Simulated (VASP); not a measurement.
# BiPbIO2: what each functional gives for the gap, part 3 of 3

Aim: the gap of BiPbIO2 on one structure at many levels of theory. The starting structure is a computed structure from the Materials Project. The atoms were first relaxed with LDA in that cell, in a run that isn't shown, and the relaxed structure is the one below. Meshes and data sets differ where the inputs say so.

VASP 6.6.1.

Results so far: LDA 1.556 eV; PBE 1.711 eV; r2SCAN 2.084 eV; TB-mBJ 2.474 eV; LDA + spin-orbit coupling 1.203 eV; r2SCAN + spin-orbit coupling 1.696 eV; TB-mBJ + spin-orbit coupling 2.128 eV.

## Step 9: Bands with HSE06

Level of this step: HSE06; plane waves and PAW (Bi_d, Pb_d, I, O) (VASP).

HSE06 mixes in a quarter of exact exchange at short range, at far higher cost; in semiconductors this cures much of the gap error, while metals seldom gain. This run uses a 4×4×4 mesh. Its starting orbitals come from a semilocal run on the same mesh, not shown.

INCAR reads:

```
SYSTEM = BiPbIO2
PREC = Accurate
ENCUT = 460
EDIFF = 1E-06
NELM = 100
ISMEAR = 0
SIGMA = 0.03
LREAL = .FALSE.
ALGO = Normal
LHFCALC = .TRUE.
AEXX = 0.25
GGA = PE
HFSCREEN = 0.2
LASPH = .TRUE.
NBANDS = 30
PRECFOCK = Fast
LORBIT = 11
LWAVE = .FALSE.
LCHARG = .FALSE.
KPAR = 8
```

POSCAR reads:

```
BiPbIO2
1.0
   -4.0734620000      0.0000000000      0.0000000000
    0.0000000000      4.0734620000      0.0000000000
    2.0367310000     -2.0367310000     -6.9416400000
Bi Pb I O
1 1 1 2
Direct
    0.6662482768      0.6662482768      0.3324965535
    0.3343499540      0.3343499540      0.6686999080
    0.0138218435      0.0138218435      0.0276436871
    0.2427904628      0.7427904628      0.4855809257
    0.7427904628      0.2427904628      0.4855809257
```

KPOINTS reads:

```
Automatic mesh
0
Gamma
4 4 4
0 0 0
```

KPOINTS_OPT reads:

```
Line mode
8
Line-mode
Reciprocal
  0.00000000   0.00000000   0.00000000 GAMMA
  0.50000000   0.50000000  -0.50000000 X

  0.50000000   0.50000000  -0.50000000 X
  0.54304405   0.45695595  -0.50000000 Y

  0.54304405   0.45695595  -0.50000000 Y
  0.54304405   0.00000000  -0.27152203 S

  0.54304405   0.00000000  -0.27152203 S
  0.00000000   0.00000000   0.00000000 GAMMA

  0.00000000   0.00000000   0.00000000 GAMMA
  0.00000000   0.00000000   0.50000000 Z

  0.00000000   0.00000000   0.50000000 Z
  0.45695595   0.00000000   0.27152203 S1

  0.45695595   0.00000000   0.27152203 S1
  0.50000000   0.00000000   0.00000000 N

  0.50000000   0.00000000   0.00000000 N
  0.50000000   0.50000000  -0.25000000 P

  0.50000000   0.50000000  -0.25000000 P
  0.45695595   0.45695595   0.04304405 Y1

  0.45695595   0.45695595   0.04304405 Y1
  0.00000000   0.00000000   0.50000000 Z

  0.50000000   0.50000000  -0.50000000 X
  0.50000000   0.50000000  -0.25000000 P
```

Potentials, in the order of the species: Bi_d, Pb_d, I and O (PBE family, release 64).

The run is started by

```console
$ mpirun -np 8 vasp_std
```

Output:

```text
[banner, memory and clock lines left out]
running    8 mpi-ranks, on    1 nodes
[...]
[... a notice as in an earlier step ...]

 LDA part: xc-table for (Slater+PW92), standard interpolation
 found WAVECAR, reading the header
 POSCAR, INCAR and KPOINTS ok, starting setup
[...]
reading WAVECAR
 the WAVECAR file was read successfully
 initial charge from wavefunction
 entering main loop
       N       E                     dE             d eps       ncg     rms          rms(c)
DAV:   1    -0.302046862585E+02   -0.30205E+02   -0.24328E+00   874   0.178E+01    0.408E+00
DAV:   2    -0.301843263551E+02    0.20360E-01   -0.29596E-01   908   0.422E+00    0.297E+00
DAV:   3    -0.301778145516E+02    0.65118E-02   -0.94971E-02  1140   0.230E+00    0.185E+00
DAV:   4    -0.301749743130E+02    0.28402E-02   -0.52941E-03  1066   0.109E+00    0.102E+00
[...]
DAV:   8    -0.301739837436E+02    0.72674E-05   -0.40139E-05   884   0.446E-02    0.119E-01
DAV:   9    -0.301739784493E+02    0.52943E-05   -0.11635E-05  1074   0.350E-02    0.643E-02
DAV:  10    -0.301739791417E+02   -0.69239E-06   -0.42160E-06   858   0.142E-02
   1 F= -.30173979E+02 E0= -.30173979E+02  d E =-.508261E-16
 Start KPOINTS_OPT (optional k-point list driver)
k-point batch [1-13\88]
       N       E                     dE             ncg
DAV:   1     0.278953688525E+04   -0.11866E+05      780
DAV:   2    -0.402077392712E+04   -0.68103E+04      828
DAV:   3    -0.501830340002E+04   -0.99753E+03      942
DAV:   4    -0.510069351858E+04   -0.82390E+02      918
[...]
DAV:   8    -0.510439415349E+04   -0.77257E-04     1016
DAV:   9    -0.510439415475E+04   -0.12570E-05      566
DAV:  10    -0.510439415493E+04   -0.18204E-06      570
[...]
k-point batch [79-88\88]
       N       E                     dE             ncg
DAV:   1     0.451250989339E+04   -0.11320E+05      600
DAV:   2    -0.729771416442E+03   -0.52423E+04      642
DAV:   3    -0.147756214295E+04   -0.74779E+03      752
DAV:   4    -0.153746374543E+04   -0.59902E+02      714
[...]
DAV:   8    -0.154008588538E+04   -0.49461E-04      826
DAV:   9    -0.154008588639E+04   -0.10028E-05      440
DAV:  10    -0.154008588651E+04   -0.12136E-06      432
```

The job ended after 48 min (8 MPI ranks of AMD EPYC 7R43, shared host; peak memory 3 GiB).

Parts of OUTCAR (step 9):

```text
 POSITION                                       TOTAL-FORCE (eV/Angst)
 -----------------------------------------------------------------------------------
     -2.03673      2.03673     -2.30807         0.000000     -0.000000     -0.088485
      0.00000     -0.00000     -4.64187        -0.000000      0.000000     -0.151055
      0.00000     -0.00000     -0.19189        -0.000000      0.000000      0.061430
      0.00000      2.03673     -3.37073         0.000000     -0.000000      0.089055
     -2.03673     -0.00000     -3.37073         0.000000     -0.000000      0.089055
 -----------------------------------------------------------------------------------
    total drift:                               -0.000022     -0.000012     -0.002821

  FREE ENERGIE OF THE ION-ELECTRON SYSTEM (eV)
  ---------------------------------------------------
  free  energy   TOTEN  =       -30.1739791417 eV

  energy  without entropy=      -30.1739791417  energy(sigma->0) =      -30.17397914

[... 1 part as in an earlier step ...]

[... 2 further parts left out ...]
[key lines of the parts left out:]
E-fermi :   4.2362
```

HSE06 gives a least gap of 2.530 eV, and a least direct gap of 3.005 eV. The least gap is +0.974 eV from that of LDA, on another mesh, which alone can move a gap by some hundredths of an eV.

## Step 10: Comparison

```tsv
level	gap (eV)	least direct gap (eV)	mesh	core minutes
LDA	1.556	1.984	6×6×6	7.6
PBE	1.711	2.126	6×6×6	7.6
r2SCAN	2.084	2.482	6×6×6	25.3
TB-mBJ	2.474	2.81	6×6×6	29.2
LDA + spin-orbit coupling	1.203	1.354	6×6×6	32.4
r2SCAN + spin-orbit coupling	1.696	1.813	6×6×6	150.0
TB-mBJ + spin-orbit coupling	2.128	2.205	6×6×6	73.9
HSE06	2.53	3.005	4×4×4	384.0
```

Core minutes are wall time times ranks of the run shown, on a shared host.

## Step 11: Outcome

| Item | Value |
| --- | --- |
| gap, LDA | 1.556 eV |
| gap, PBE | 1.711 eV |
| gap, r2SCAN | 2.084 eV |
| gap, TB-mBJ | 2.474 eV |
| gap, LDA + spin-orbit coupling | 1.203 eV |
| gap, r2SCAN + spin-orbit coupling | 1.696 eV |
| gap, TB-mBJ + spin-orbit coupling | 2.128 eV |
| gap, HSE06 | 2.530 eV |

In words: Without spin-orbit coupling the gap of BiPbIO2 runs from 1.556 eV (LDA) to 2.530 eV (HSE06). HSE06 gives +0.82 eV from PBE, on another mesh, which alone can move a gap by some hundredths of an eV. TB-mBJ lies -0.06 eV from HSE06, on another mesh, which alone can move a gap by some hundredths of an eV. Spin-orbit coupling changes the LDA gap by -0.354 eV. Spin-orbit coupling changes the r2SCAN gap by -0.388 eV. Spin-orbit coupling changes the TB-mBJ gap by -0.346 eV. These are gaps between Kohn-Sham or generalised Kohn-Sham levels of a static lattice, without excitons or temperature. Further runs on this material are not shown.

[Lines on the potential files, build, host, timing and source positions are cut from VASP's logs without a mark.]

[Logs are printed without paths, hosts, clocks, repeated set-up lines and the standing remarks that a program may print on its own settings, such as how far it seeks lower states.]

[Hosts, paths, dates, database ids (printed as entryN), source tags and the programs' standing remarks are cut or masked in the printed files.]
